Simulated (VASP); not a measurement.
# CaF2 (Fluorite): zone-centre modes, functional by functional, part 2 of 3

Aim: the vibrations of CaF2 (Fluorite) at the zone centre, at several levels of theory. The starting structure is a measured crystal structure from the Crystallography Open Database.

VASP 6.6.1.

## 2. Modes with LDA (continued)

Level of this step: LDA; plane waves and PAW (Ca_sv, F) (VASP).

OUTCAR, selected parts (step 2):

```text
ion  position               nearest neighbor table
   1  0.000  0.000  0.000-   2 2.31   2 2.31   2 2.31   2 2.31   3 2.31   3 2.31   3 2.31   3 2.31

  LATTYP: Found a face centered cubic cell.
 ALAT       =     5.3365686488

 Subroutine GETGRP returns: Found 48 space group operations
 (whereof 48 operations were pure point group operations)

The static configuration has the point symmetry O_h .

 Found     47 irreducible k-points:

   k-points           NKPTS =     47   k-points in BZ     NKDIM =     47   number of bands    NBANDS=     18

   dimension x,y,z NGX =    28 NGY =   28 NGZ =   28
   dimension x,y,z NGXF=    56 NGYF=   56 NGZF=   56

   ENCUT  =  520.0 eV  38.22 Ry    6.18 a.u.   7.02  7.02  7.02*2*pi/ulx,y,z

   NELECT =      24.0000    total number of electrons

 k-points in reciprocal lattice and weights: Automatic mesh
   0.00000000  0.00000000  0.00000000       0.001
   0.10000000  0.00000000  0.00000000       0.008
   0.20000000  0.00000000  0.00000000       0.008
   0.30000000  0.00000000  0.00000000       0.008
   0.40000000  0.00000000  0.00000000       0.008
   0.50000000  0.00000000  0.00000000       0.004
   0.10000000  0.10000000  0.00000000       0.006
   0.20000000  0.10000000  0.00000000       0.024
   0.30000000  0.10000000  0.00000000       0.024
[...]
-0.30000000  0.40000000  0.20000000       0.024
  -0.30000000  0.50000000  0.20000000       0.012

 average (electrostatic) potential at core
       1 -44.9549       2 -76.5026       3 -76.5026

  Total        0.0012212      0.0012212      0.0012212      0.0000000     -0.0000000      0.0000000
  in kB        0.0514946      0.0514946      0.0514946      0.0000000     -0.0000000      0.0000000
  external PRESSURE =       0.0514946 kB  Pullay stress =       0.0000000 kB

  energy-cutoff  :      520.00
  volume of cell :       37.99
      direct lattice vectors                 reciprocal lattice vectors
     0.000000000  2.668284324  2.668284324    -0.187386327  0.187386327  0.187386327
     2.668284324  0.000000000  2.668284324     0.187386327 -0.187386327  0.187386327
     2.668284324  2.668284324  0.000000000     0.187386327  0.187386327 -0.187386327

 POSITION                                       TOTAL-FORCE (eV/Angst)
 -----------------------------------------------------------------------------------
      0.00000      0.00000      0.00000         0.000000      0.000000     -0.000000
      4.00243      4.00243      4.00243        -0.000000      0.000000      0.000000
      1.33414      1.33414      1.33414         0.000000     -0.000000     -0.000000
 -----------------------------------------------------------------------------------
    total drift:                                0.000000      0.000000      0.000000

 MACROSCOPIC STATIC DIELECTRIC TENSOR (including local field effects in DFT)
 ------------------------------------------------------
           2.359081     0.000000    -0.000000
           0.000000     2.359081    -0.000000
           0.000000    -0.000000     2.359081
 ------------------------------------------------------

 PIEZOELECTRIC TENSOR (including local field effects)  for field in x, y, z        (C/m^2)
          XX          YY          ZZ          XY          YZ          ZX
  --------------------------------------------------------------------------------
  x     0.00000     0.00000     0.00000     0.00000     0.00000     0.00000
  y     0.00000     0.00000     0.00000     0.00000     0.00000     0.00000
  z     0.00000     0.00000     0.00000     0.00000     0.00000     0.00000

 BORN EFFECTIVE CHARGES (including local field effects) (in |e|, cummulative output)
 ---------------------------------------------------------------------------------
 ion    1
    1     2.37719     0.00000     0.00000
    2     0.00000     2.37719     0.00000
    3     0.00000     0.00000     2.37719
 ion    2
    1    -1.18859     0.00000     0.00000
    2     0.00000    -1.18859     0.00000
    3     0.00000     0.00000    -1.18859
 ion    3
    1    -1.18859     0.00000     0.00000
    2     0.00000    -1.18859     0.00000
    3     0.00000     0.00000    -1.18859

 Eigenvectors and eigenvalues of the dynamical matrix
 ----------------------------------------------------

   1 f  =   10.185915 THz    63.999992 2PiTHz  339.765555 cm-1    42.125541 meV
             X         Y         Z           dx          dy          dz
      0.000000  0.000000  0.000000     0.000000    0.000000    0.000000
      4.002426  4.002426  4.002426    -0.339611   -0.620213    0.000000
      1.334142  1.334142  1.334142     0.339611    0.620213    0.000000

   2 f  =   10.185915 THz    63.999992 2PiTHz  339.765555 cm-1    42.125541 meV
             X         Y         Z           dx          dy          dz
      0.000000  0.000000  0.000000     0.000000    0.000000   -0.000000
      4.002426  4.002426  4.002426     0.000000    0.000000    0.707107
      1.334142  1.334142  1.334142     0.000000    0.000000   -0.707107

   3 f  =   10.185915 THz    63.999992 2PiTHz  339.765555 cm-1    42.125541 meV
             X         Y         Z           dx          dy          dz
      0.000000  0.000000  0.000000     0.000000   -0.000000   -0.000000
      4.002426  4.002426  4.002426    -0.620213    0.339611    0.000000
      1.334142  1.334142  1.334142     0.620213   -0.339611    0.000000

   4 f  =    8.461586 THz    53.165712 2PiTHz  282.248123 cm-1    34.994291 meV
             X         Y         Z           dx          dy          dz
      0.000000  0.000000  0.000000     0.500433    0.486571   -0.000000
      4.002426  4.002426  4.002426    -0.363048   -0.352992    0.000000
      1.334142  1.334142  1.334142    -0.363048   -0.352992    0.000000

   5 f  =    8.461586 THz    53.165712 2PiTHz  282.248123 cm-1    34.994291 meV
             X         Y         Z           dx          dy          dz
      0.000000  0.000000  0.000000     0.000000    0.000000   -0.697986
      4.002426  4.002426  4.002426     0.000000    0.000000    0.506367
      1.334142  1.334142  1.334142     0.000000    0.000000    0.506367

   6 f  =    8.461586 THz    53.165712 2PiTHz  282.248123 cm-1    34.994291 meV
             X         Y         Z           dx          dy          dz
      0.000000  0.000000  0.000000     0.486571   -0.500433    0.000000
      4.002426  4.002426  4.002426    -0.352992    0.363048   -0.000000
      1.334142  1.334142  1.334142    -0.352992    0.363048    0.000000

   7 f/i=    0.004388 THz     0.027570 2PiTHz    0.146362 cm-1     0.018147 meV
             X         Y         Z           dx          dy          dz
      0.000000  0.000000  0.000000    -0.046431   -0.714604   -0.000000
      4.002426  4.002426  4.002426    -0.032001   -0.492512    0.000000
      1.334142  1.334142  1.334142    -0.032001   -0.492512    0.000000

   8 f/i=    0.004388 THz     0.027570 2PiTHz    0.146362 cm-1     0.018147 meV
             X         Y         Z           dx          dy          dz
      0.000000  0.000000  0.000000    -0.714604    0.046431    0.000000
      4.002426  4.002426  4.002426    -0.492512    0.032001   -0.000000
      1.334142  1.334142  1.334142    -0.492512    0.032001    0.000000

   9 f/i=    0.004388 THz     0.027570 2PiTHz    0.146362 cm-1     0.018147 meV
             X         Y         Z           dx          dy          dz
      0.000000  0.000000  0.000000     0.000000    0.000000   -0.716111
      4.002426  4.002426  4.002426     0.000000    0.000000   -0.493551
      1.334142  1.334142  1.334142     0.000000    0.000000   -0.493551

 MACROSCOPIC STATIC DIELECTRIC TENSOR IONIC CONTRIBUTION
 ------------------------------------------------------
           4.708297    -0.000000    -0.000000
          -0.000000     4.708297    -0.000000
          -0.000000    -0.000000     4.708297
 ------------------------------------------------------

 ELASTIC MODULI CONTR FROM IONIC RELAXATION (kBar)
 Direction    XX          YY          ZZ          XY          YZ          ZX
 --------------------------------------------------------------------------------
 XX           0.0000      0.0000      0.0000      0.0000      0.0000      0.0000
 YY           0.0000      0.0000      0.0000      0.0000      0.0000      0.0000
 ZZ           0.0000      0.0000      0.0000      0.0000      0.0000      0.0000
 XY           0.0000      0.0000      0.0000   -133.7894     -0.0000      0.0000
 YZ           0.0000      0.0000      0.0000     -0.0000   -133.7894      0.0000
 ZX           0.0000      0.0000      0.0000      0.0000      0.0000   -133.7894
 --------------------------------------------------------------------------------

 PIEZOELECTRIC TENSOR IONIC CONTR  for field in x, y, z        (C/m^2)
          XX          YY          ZZ          XY          YZ          ZX
  --------------------------------------------------------------------------------
  x     0.00000     0.00000     0.00000     0.00000    -0.00000     0.00000
  y     0.00000     0.00000     0.00000    -0.00000     0.00000     0.00000
  z     0.00000     0.00000     0.00000     0.00000     0.00000     0.00000
```

Energies printed during the response cycles are not total energies of the cell.

LDA: the zone-centre modes are T2g 339.8, T1u 282.2 cm⁻¹.

## 3. Modes with LDA at the measured cell

A relaxation of the atoms in the fixed cell, not shown, had nothing to move.

INCAR

```
SYSTEM = CaF2
PREC = Accurate
ENCUT = 520
EDIFF = 1E-08
NELM = 100
ISMEAR = 0
SIGMA = 0.03
LREAL = .FALSE.
ALGO = Normal
GGA = CA
NBANDS = 18
LORBIT = 11
LWAVE = .FALSE.
LCHARG = .FALSE.
KPAR = 4
IBRION = 8
LEPSILON = .TRUE.
ISIF = 2
```

POSCAR

```
CaF2
1.0
    0.0000000000      2.7310000000      2.7310000000
    2.7310000000      0.0000000000      2.7310000000
    2.7310000000      2.7310000000      0.0000000000
Ca F
1 2
Direct
    0.0000000000      0.0000000000      0.0000000000
    0.7500000000      0.7500000000      0.7500000000
    0.2500000000      0.2500000000      0.2500000000
```

KPOINTS

```
Automatic mesh
0
Gamma
10 10 10
0 0 0
```

Potentials, in the order of the species: Ca_sv and F (LDA family, release 64).

Run with:

```
> mpirun -np 4 vasp_std
```

Log:

```text
[... set-up lines as in an earlier step ...]
 entering main loop
       N       E                     dE             d eps       ncg     rms          rms(c)
DAV:   1     0.214307956928E+03    0.21431E+03   -0.13820E+04  1692   0.136E+03
DAV:   2    -0.931614347741E+01   -0.22362E+03   -0.21872E+03  2078   0.361E+02
DAV:   3    -0.198786394319E+02   -0.10562E+02   -0.10524E+02  1910   0.839E+01
DAV:   4    -0.202370182970E+02   -0.35838E+00   -0.35803E+00  2778   0.121E+01
[...]
DAV:  13    -0.189577630277E+02   -0.43832E-07   -0.13167E-06  1856   0.109E-02    0.251E-03
DAV:  14    -0.189577629223E+02    0.10538E-06   -0.54922E-07  1870   0.545E-03    0.177E-04
DAV:  15    -0.189577629239E+02   -0.15762E-08   -0.11969E-08  1340   0.116E-03
   1 F= -.18957763E+02 E0= -.18957763E+02  d E =-.106884E-18
 Linear response reoptimize wavefunctions to high precision
DAV:   1    -0.189577629239E+02   -0.37289E-10   -0.25562E-09  1572   0.389E-04
DAV:   2    -0.189577629240E+02   -0.35470E-10   -0.24518E-10   902   0.118E-04
 Linear response G [H, r] |phi>, progress :
  Direction:   1
[...]
RMM:  26    -0.407221342973E+00   -0.18983E-07   -0.91554E-08  7167   0.860E-05    0.293E-05
 first order change of Fermi-energy   0.12124E-03
 force on displaced ion       1 direction 1 :  -3.888   0.000   0.000
 Born effective charge ion    1 direction 1 :   2.360   0.000   0.000
 Linear response progress:
  Degree of freedom:   2/  2
       N       E                     dE             d eps       ncg     rms          rms(c)
RMM:   1    -0.534366175024E+00   -0.53437E+00    0.50663E-01 12010   0.446E+00
RMM:   2    -0.523019955423E+00    0.11346E-01   -0.16413E-02 10259   0.948E-01    0.842E-02
RMM:   3    -0.524270202917E+00   -0.12502E-02   -0.13627E-03 12480   0.200E-01    0.443E-02
RMM:   4    -0.525863999583E+00   -0.15938E-02   -0.59985E-04 12166   0.128E-01    0.993E-03
[...]
RMM:  14    -0.525954269188E+00   -0.47538E-07   -0.97643E-09 16211   0.455E-05    0.490E-06
RMM:  15    -0.525954299236E+00   -0.30048E-07   -0.41009E-10 15982   0.237E-05    0.790E-07
RMM:  16    -0.525954290127E+00    0.91095E-08    0.14589E-08 15867   0.121E-05    0.139E-06
 first order change of Fermi-energy  -0.95885E-03
 force on displaced ion       2 direction 1 :  -4.147  -0.000  -0.000
 Born effective charge ion    2 direction 1 :  -1.181   0.000   0.000
 Born effective charges drift removed
 Linear response finished
```

The job ended after 6.2 min (4 MPI ranks of AMD EPYC 7R43, shared host; peak memory 2 GiB; 25 min of CPU time).

Parts of OUTCAR (step 3):

```text
  Total       -1.5419206     -1.5419206     -1.5419206      0.0000000      0.0000000      0.0000000
  in kB      -60.6425563    -60.6425563    -60.6425563      0.0000000      0.0000000      0.0000000
  external PRESSURE =     -60.6425563 kB  Pullay stress =       0.0000000 kB

 POSITION                                       TOTAL-FORCE (eV/Angst)
 -----------------------------------------------------------------------------------
      0.00000      0.00000      0.00000        -0.000000      0.000000      0.000000
      4.09650      4.09650      4.09650        -0.000000     -0.000000     -0.000000
      1.36550      1.36550      1.36550         0.000000      0.000000      0.000000
 -----------------------------------------------------------------------------------
    total drift:                                0.000000     -0.000000      0.000000

 MACROSCOPIC STATIC DIELECTRIC TENSOR (including local field effects in DFT)
 ------------------------------------------------------
           2.313267     0.000000     0.000000
          -0.000000     2.313267     0.000000
          -0.000000    -0.000000     2.313267
 ------------------------------------------------------

 MACROSCOPIC STATIC DIELECTRIC TENSOR IONIC CONTRIBUTION
 ------------------------------------------------------
           6.381204     0.000000    -0.000000
           0.000000     6.381204    -0.000000
          -0.000000    -0.000000     6.381204
 ------------------------------------------------------

[... 1 part as in an earlier step ...]

[... 1 further part left out ...]
```

With LDA at the measured cell the modes are T2g 301.7, T1u 232.5 cm⁻¹; the largest shift is -49.7 cm⁻¹, in T1u, from LDA.

## 4. Modes with PBEsol

PBEsol restores the gradient expansion of exchange and is tuned for the cells of solids. The cell comes from a relaxation at this level, not shown (39.97 Å³).

Changes to INCAR since step 3:

```diff
@@ -9,3 +9,3 @@
 ALGO = Normal
-GGA = CA
+GGA = PS
 NBANDS = 18
```

POSCAR

```
CaF2
1.0
    0.0000000000      2.7137010984      2.7137010984
    2.7137010984      0.0000000000      2.7137010984
    2.7137010984      2.7137010984      0.0000000000
Ca F
1 2
Direct
    0.0000000000      0.0000000000      0.0000000000
    0.7500000000      0.7500000000      0.7500000000
    0.2500000000      0.2500000000      0.2500000000
```

KPOINTS is that of step 3.

PAW data sets: Ca_sv and F (PBE family, release 64).

Run with:

```
> mpirun -np 4 vasp_std
```

Log:

```text
[banner, memory and clock lines left out]
running    4 mpi-ranks, on    1 nodes
[...]
|                                                                             |
|               ----> ADVICE to this user running VASP <----                  |
|                                                                             |
|     You enforced a specific xc type in the INCAR file but a different       |
|     [... a line on the potential file left out ...]
|     I HOPE YOU KNOW WHAT YOU ARE DOING!                                     |
|                                                                             |

 LDA part: xc-table for (Slater+PW92), standard interpolation
 POSCAR, INCAR and KPOINTS ok, starting setup
[...]
entering main loop
       N       E                     dE             d eps       ncg     rms          rms(c)
DAV:   1     0.214012650806E+03    0.21401E+03   -0.13710E+04  1692   0.135E+03
DAV:   2    -0.818627845526E+01   -0.22220E+03   -0.21663E+03  2096   0.359E+02
[...]
RMM:  27    -0.410259338707E+00   -0.34733E-08    0.47502E-08  7417   0.868E-05    0.302E-06
 first order change of Fermi-energy   0.29659E-04
 force on displaced ion       1 direction 1 :  -4.622   0.000   0.000
 Born effective charge ion    1 direction 1 :   2.370   0.000   0.000
 Linear response progress:
  Degree of freedom:   2/  2
       N       E                     dE             d eps       ncg     rms          rms(c)
RMM:   1    -0.541279524450E+00   -0.54128E+00    0.52144E-01 12098   0.447E+00
RMM:   2    -0.529836943717E+00    0.11443E-01   -0.16158E-02 10267   0.947E-01    0.834E-02
RMM:   3    -0.531207290166E+00   -0.13703E-02   -0.13780E-03 12559   0.202E-01    0.457E-02
RMM:   4    -0.532977218803E+00   -0.17699E-02   -0.58970E-04 12216   0.130E-01    0.113E-02
[...]
RMM:  14    -0.533086950185E+00   -0.29759E-07   -0.36744E-08 16376   0.502E-05    0.533E-06
RMM:  15    -0.533086990397E+00   -0.40212E-07   -0.65716E-10 15822   0.259E-05    0.157E-06
RMM:  16    -0.533086989746E+00    0.65097E-09    0.13878E-08 16040   0.138E-05    0.138E-06
 first order change of Fermi-energy   0.46973E-04
 force on displaced ion       2 direction 1 :  -4.705  -0.000  -0.000
 Born effective charge ion    2 direction 1 :  -1.186   0.000   0.000
 Born effective charges drift removed
 Linear response finished
```

Run time: 7.3 min. Hardware: 4 MPI ranks; peak memory 2 GiB.

From OUTCAR (step 4):

```text
  Total       -0.0098216     -0.0098216     -0.0098216      0.0000000      0.0000000      0.0000000
  in kB       -0.3937108     -0.3937108     -0.3937108      0.0000000      0.0000000      0.0000000
  external PRESSURE =      -0.3937108 kB  Pullay stress =       0.0000000 kB

 POSITION                                       TOTAL-FORCE (eV/Angst)
 -----------------------------------------------------------------------------------
      0.00000      0.00000      0.00000         0.000000      0.000000      0.000000
      4.07055      4.07055      4.07055         0.000000     -0.000000     -0.000000
      1.35685      1.35685      1.35685        -0.000000     -0.000000      0.000000
 -----------------------------------------------------------------------------------
    total drift:                                0.000000     -0.000000      0.000000

 MACROSCOPIC STATIC DIELECTRIC TENSOR (including local field effects in DFT)
 ------------------------------------------------------
           2.311799    -0.000000    -0.000000
          -0.000000     2.311799    -0.000000
           0.000000     0.000000     2.311799
 ------------------------------------------------------

 MACROSCOPIC STATIC DIELECTRIC TENSOR IONIC CONTRIBUTION
 ------------------------------------------------------
           5.517389     0.000000    -0.000000
           0.000000     5.517389    -0.000000
          -0.000000    -0.000000     5.517389
 ------------------------------------------------------

[... 1 part as in an earlier step ...]

[... 1 further part left out ...]
```

With PBEsol the modes are T2g 319.1, T1u 253.5 cm⁻¹; the largest shift is -28.7 cm⁻¹, in T1u, from LDA.

[end of part 2 of 3]

[Lines on the potential files, build, host, timing and source positions are cut from VASP's logs without a mark.]

[Logs are printed without paths, hosts, clocks, repeated set-up lines and the standing remarks that a program may print on its own settings, such as how far it seeks lower states.]

[Hosts, paths, dates, database ids (printed as entryN), source tags and the programs' standing remarks are cut or masked in the printed files.]
